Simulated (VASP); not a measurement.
A run of VASP 6.6.1 is set up as follows.

INCAR

```
  ALGO = Normal
  EDIFF = 1E-6
  ENCUT = 520
  GGA = PE
  ISIF = 2
  ISMEAR = 0
  ISPIN = 2
  LASPH = True
  LCHARG = False
  LMAXMIX = 6
  LORBIT = 11
  LREAL = False
  LWAVE = False
  MAGMOM = 7 -1
  NBANDS = 28
  NELM = 150
  PREC = Accurate
  SIGMA = 0.1
```

The input KPOINTS:

```
k-points
0
Gamma
  6 6 6
```

The input POSCAR:

```
GdRh
1.0
    3.4479530000      0.0000000000      0.0000000000
    0.0000000000      3.4479530000      0.0000000000
    0.0000000000      0.0000000000      3.4479530000
Gd Rh
1 1
Direct
    0.0000000000      0.0000000000      0.0000000000
    0.5000000000      0.5000000000      0.5000000000
```

Potentials or basis: VASP PAW PBE potentials, release 64 (Gd, Rh_pv).

Launch:

```bash
$ cat potpaw_PBE.64/Gd/POTCAR potpaw_PBE.64/Rh_pv/POTCAR > POTCAR
$ mpirun -np 1 vasp_std > vasp.out
```

**Question.** Estimate the net moment.

**Answer.** 6.85 μB per cell.

**Question.** Predict the site moments.

**Answer.** Gd +6.79; Rh -0.20 μB.

**Question.** Predict the band gap on the k mesh.

**Answer.** None (metal or under the smearing width).

**Question.** Estimate the pressure.

**Answer.** 1.3 GPa.

Caveat: spin-orbit coupling is left out, which moves the levels of the heavy elements; without U or exact exchange the f levels are misplaced, which can shift volumes. The state reached can hang on the start; a lower one may exist.

Time and hardware: the PBE single point behind this (2 atoms in its input) took 2.2 min on one MPI rank of AMD EPYC 7R43 (Zen 3). The host was shared with other jobs.
